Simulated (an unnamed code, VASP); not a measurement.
# IrO2 in two plane-wave programs, part 2 of 2

Wanted: the spread between two codes on one cell, functional and k mesh. The cell is taken from a series of VASP runs on this material, whose earlier steps may have relaxed, scaled or displaced it; both programs get it as it stands.

VASP 6.6.1 and the unnamed code.

So far: Starting point; VASP: zone-centre phonons, PBE.

### 3. The unnamed code: zone-centre phonons, PBE

Level of this step: the unnamed code beside VASP: Kohn-Sham DFT, plane waves, PBE (unnamed code).

The unnamed code runs on its default PAW (the set named soft_2) files.

The same cell, functional, mesh and smearing now go to the unnamed code, which takes its cutoff from its data sets.

input.yaml reads:

```yaml
crystal:
  lattice:
    - [4.5399222888, 0.0, 0.0]
    - [0.0, 4.5399222888, 0.0]
    - [0.0, 0.0, 3.1893578618]
  atoms:
    - { symbol: Ir, position: [0.5, 0.5, 0.5] }
    - { symbol: Ir, position: [0.0, 0.0, 0.0] }
    - { symbol: O, position: [0.8085015713, 0.1914984287, 0.5] }
    - { symbol: O, position: [0.6914984287, 0.6914984287, 0.0] }
    - { symbol: O, position: [0.1914984287, 0.8085015713, 0.5] }
    - { symbol: O, position: [0.3085015713, 0.3085015713, 0.0] }
hamiltonian:
  xc: pbe
  pseudopotentials: { kind: paw }
kpoints:
  mp_grid: { grid: [8, 8, 12] }
scf:
  occupations: { method: methfessel_paxton, width: 0.15 }
phonons:
  method: dfpt
  qpoints: [[0, 0, 0]]
```

Command:

```bash
> dft run input.yaml --threads 4 --pin off --max-ram 9216MiB --backend cpu --events-out ev --progress --plain --runs-dir out
```

Numbers of over 12 decimals in the logs are rounded to 6 here.

The log of the run:

```text
zone centre: on kpoints.mp_grid the ground state, and the responses unless they are solved on pairs of k-points, stand on 238 of the mesh's 768 k-points, reduced under 2 symmetry operations, with k and −k counted as one. Each operation leaves every solved displacement unchanged or reverses it
Engine: dft, aarch64-unknown-linux-gnu
Pseudopotentials: kind: paw
Pseudopotential: Ir, paw, valence charge 17, recommended cutoff 420 eV (normal), Ir.paw
Pseudopotential: O, paw, valence charge 6, recommended cutoff 420 eV (normal), O.paw
Functional definition: PBE
  parameter kappa = 0.804
  parameter beta = 0.066725
  exchange = pbe_x(kappa = kappa, mu = beta*pi^2/3)
  correlation = pbe_c(beta = beta)
Crystal: 6 atoms, lattice volume = 65.736 Å³
Basis set: ecut = 420 eV, 1275 PW (Γ), exchange–correlation on 64×64×48 points (8 copies of the dense FFT grid, shifted against one another)
Bands: 35, of which v1, the nominal top of the filled ones, is band 29 counted from 1 (28 counted from 0)
Symmetry: 16 space group operations
k-points: 238 of 768 (irreducible under 2 space group operations, time reversal used)
Non-local potential: Ir, projectors of the file, l = 0: 3, l = 1: 2, l = 2: 2, l = 3: 1
Non-local potential: O, projectors of the file, l = 0: 2, l = 1: 2, l = 2: 1
PAW form: soft (Blöchl's): semilocal exchange-correlation on the pseudo side does not see the compensation charge
PAW one-centre angular grid: Ir, 590 points (default); XC on 64 Gauss nodes
PAW one-centre angular grid: O, 110 points (default); XC on 64 Gauss nodes
Initial density: superposition of atomic densities (neutral atoms: chi_scale 0, normalization atom), corrected by the library's trained network
Initial wavefunctions: pseudopotential atomic-orbital guess
Functional: x = pbe(κ = 0.804, μ = 0.219515), c = pbe(β = 0.066725)
SCF iter   1: F=—  HF=-26135.248054 eV  |F-HF|=—  |Δ(HF+E_count)|=         —  Δρ=3.19e-3  dr2=3.97e-3  ethr=1.77e-3  ⟨swp⟩=5.2  Hψ=30957  notcnv=0
preconditioner: auto → LDOS  [metal: Δε(μ)=0.006 eV  Ē_g=10.789 eV  σ=0.150 eV  W_gap=0.03  n_scr=18 (ndim 8)  ℏωp=29.7 eV  f_vac=0.034  D(μ)=2.59/eV (n_scr^D=18)  β→1.0]
SCF iter   2: F=—  HF=-26135.251050 eV  |F-HF|=—  |Δ(HF+E_count)|=   3.00e-3  S|Δr|=    0.00e0  Δρ=1.21e-3  dr2=2.81e-4  ethr=6.84e-6  ⟨swp⟩=2.0  Hψ=15253  notcnv=0
SCF iter   3: F=—  HF=-26135.251066 eV  |F-HF|=—  |Δ(HF+E_count)|=   1.58e-5  S|Δr|=    0.00e0  Δρ=4.73e-4  dr2=1.60e-4  ethr=4.84e-7  ⟨swp⟩=2.0  Hψ=13986  notcnv=0
SCF iter   4: F=—  HF=-26135.251036 eV  |F-HF|=—  |Δ(HF+E_count)|=   2.97e-5  S|Δr|=    0.00e0  Δρ=1.32e-4  dr2=6.08e-6  ethr=2.76e-7  ⟨swp⟩=2.7  Hψ=12517  notcnv=0
SCF iter   5: F=—  HF=-26135.251036 eV  |F-HF|=—  |Δ(HF+E_count)|=   6.81e-7  S|Δr|=    0.00e0  Δρ=3.04e-5  dr2=4.76e-7  ethr=1.05e-8  ⟨swp⟩=2.7  Hψ=14111  notcnv=0
SCF iter   6: F=—  HF=-26135.251036 eV  |F-HF|=—  |Δ(HF+E_count)|=   4.16e-7  S|Δr|=    0.00e0  Δρ=6.83e-6  dr2=1.83e-8  ethr=8.21e-10  ⟨swp⟩=2.0  Hψ=12205  notcnv=0
SCF iter   7: F=—  HF=-26135.251036 eV  |F-HF|=—  |Δ(HF+E_count)|=   5.60e-9  S|Δr|=    0.00e0  Δρ=6.86e-7  dr2=1.38e-10  ethr=3.16e-11  ⟨swp⟩=2.0  Hψ=14045  notcnv=0
SCF iter   8: F=-26135.251036 eV  HF=-26135.251036 eV  |F-HF|=0.00e0  |Δ(HF+E_count)|=  3.64e-11  S|Δr|=    0.00e0  Δρ=1.28e-7  dr2=3.02e-12  ethr=1.00e-12  ⟨swp⟩=9.7  Hψ=41495  notcnv=0
SCF 1 converged in 8 iterations: F = -26135.251036 eV  dr2 = 3.02e-12
  greatest PAW one-centre occupation: 1.000 electrons in one spin orbital (limit 2), on the Ir atom at site 1 (counted from 0), in its partial waves of l = 0
DFPT response loops at Γ: preconditioner auto → Kerker (q_TF=auto, 2.672 Å⁻¹) (partly filled bands, converged f_vac=0.033); β = 1.00, the filter's whole step (`scf.mixing.beta` (0.50) is not read by the response loops under this deck's `scf.mixing.preconditioner`; to damp them name `kerker` or `kerker_dos`, under which they read `scf.mixing.beta`, and type it under 1.00, their step now; both keys bind the ground state too); Broyden in place of MSR1
SCF converged after 8 iterations
Stability not checked: this state was not tested for a lower state beside it, because cold or Methfessel-Paxton smearing, or corrected tetrahedra, fill the levels in a way that the test cannot read (fill_not_monotonic; see scf.lower_state_search)
Free energy (F): -26135.251036 eV
Harris-Foulkes:  -26135.251036 eV  (|F-HF|=0.00e0)
Internal energy: -26135.253992 eV  (E = F + TS)
E sigma→0 (E₀):  -26135.251775 eV
Entropy (-TS):   0.002956 eV (0.493 meV/atom)
Fermi energy:    13.886799 eV
--- Per-component energies (eV) ---
  E_band       = -484.569207
  E_kinetic    = 1937.292819
  E_local      = -4527.513116  (includes V_loc(G=0)·N_el)
  E_nonlocal   = 338.631256
  E_hartree    = 1669.695641
  E_xc         = -824.284287
  E_vxc        = -967.889591  (∫ρ·V_xc dr)
  E_paw        = -19077.945770  (= ΣΔE_a)
  E_vpaw       = -604.491901  (= ΣTr[D̂ρ^β])
  E_aug_tail   = 0.010015  (compensation charges beyond the density's cutoff)
  E_ewald      = -5651.140550
  E_smearing   = 0.002956  (= −TS)
  E_closure    = 0.000000  (closes the sum)
  Σ components = -26135.251036   (vs F -26135.251036, Δ=0.00e0)
--- Band table (eV; the first three rows and the last of 238) ---
  k-point 0: bands = [... 25 lower, 11.5507, 11.6036, 11.6696, 11.7609, 14.5756, 15.0741, 17.9354, 17.9354, ... 2 higher]
  k-point 1: bands = [... 25 lower, 11.6797, 11.8385, 12.0211, 12.0211, 14.7420, 15.0049, 17.7432, 17.7432, ... 2 higher]
  k-point 2: bands = [... 25 lower, 11.9451, 12.0622, 12.6431, 12.6431, 14.8046, 15.1667, 17.3022, 17.3022, ... 2 higher]
  k-point 237: bands = [... 25 lower, 12.1285, 12.7070, 12.7070, 13.4292, 13.4292, 16.0340, 16.0340, 17.0116, ... 2 higher]
--- Phonons (Γ-DFPT): 4 representative perturbations + reference, on 238 of 768 k-points (Σ response iterations 13) ---
  k mesh reduced under 2 symmetry operations, with k and −k counted as one. Each operation leaves every solved displacement unchanged or reverses it
  ASR residual: 4.178e-5 → 0.000e0 eV/Å²; symmetrization residual: 5.200e-6 eV/Å²
  ASR residual per site (eV/Å²): 2.01e-5 2.01e-5 4.18e-5 4.18e-5 4.18e-5 4.18e-5
  Γ frequencies (cm⁻¹): 0.00 0.00 0.00 172.95 185.74 223.83 223.83 362.25 362.25 369.13 534.88 534.88 657.63 676.95 688.55 697.19 701.12 701.12
  non-analytic LO–TO correction: not included (Born effective charges unavailable; polar crystals: no LO–TO splitting at Γ)
--- Phonons (arbitrary-q DFPT): 1 explicit q-point ---
  q = [0, 0, 0] (of the zone-centre solve; hermiticity 2.90e-7, symmetrization 2.32e-14): -0.00 -0.00 0.00 172.95 185.74 223.83 223.83 362.25 362.25 369.13 534.88 534.88 657.63 676.95 688.55 697.19 701.12 701.12
  sum rule: each row above includes the acoustic sum rule's correction from the zone centre's row sums; it moved no ω² by more than (1.07 cm⁻¹)²
```

Wall time 69 s (4 threads of Arm Neoverse V1, shared host); peak memory 1.8 GiB; 4.3 min of CPU time.

### 4. Side by side

Known differences besides the potentials themselves: the data sets hold 58 valence electrons in the unnamed code (default PAW (the set named soft_2) files) and 42 in VASP; the cutoff is 420 eV in the unnamed code and 520 eV in VASP; VASP uses finite displacements, the unnamed code perturbation theory. Total energies have different zeros and are not compared.

Compared:

```tsv
quantity	unnamed code	VASP	difference
optical mode 1 (cm⁻¹)	172.9	174.6	-0.95 %
optical mode 2 (cm⁻¹)	185.7	177.6	+4.58 %
optical mode 3 to 4 (cm⁻¹)	223.8	227.9	-1.79 %
optical mode 5 to 6 (cm⁻¹)	362.2	355.2	+1.98 %
optical mode 7 (cm⁻¹)	369.1	365.5	+0.98 %
optical mode 8 to 9 (cm⁻¹)	534.9	547.4	-2.28 %
optical mode 10 (cm⁻¹)	657.6	670.4	-1.90 %
optical mode 11 (cm⁻¹)	677.0	689.9	-1.88 %
optical mode 12 (cm⁻¹)	688.5	706.4	-2.53 %
optical mode 13 (cm⁻¹)	697.2	714.1	-2.37 %
optical mode 14 to 15 (cm⁻¹)	701.1	720.1	-2.64 %
```

Modes are paired by rising frequency and degeneracy, not by their patterns, so a pair may still set unlike modes beside each other.

### 5. Results

- r.m.s. difference of the optical zone-centre modes, each program's sorted by frequency (zone-centre phonons, PBE): 12 cm⁻¹
- difference in optical mode 2 (zone-centre phonons, PBE): +4.6 %

The r.m.s. difference of the optical zone-centre modes, each program's sorted by frequency is 12 cm⁻¹ (zone-centre phonons, PBE). Among the rows given in per cent, the largest difference of the zone-centre phonons, PBE pair is in optical mode 2, +4.6 %. 1 further run of this series is not shown here. Such differences can come from data sets, numerical settings and the points named under the comparisons, not from the functional's error against experiment.

[Lines on the potential files, build, host, timing and source positions are cut from VASP's logs without a mark.]

[Logs are printed without paths, hosts, clocks, repeated set-up lines and the standing remarks that a program may print on its own settings, such as how far it seeks lower states.]

[Hosts, paths, dates, database ids (printed as entryN), source tags and the programs' standing remarks are cut or masked in the printed files.]
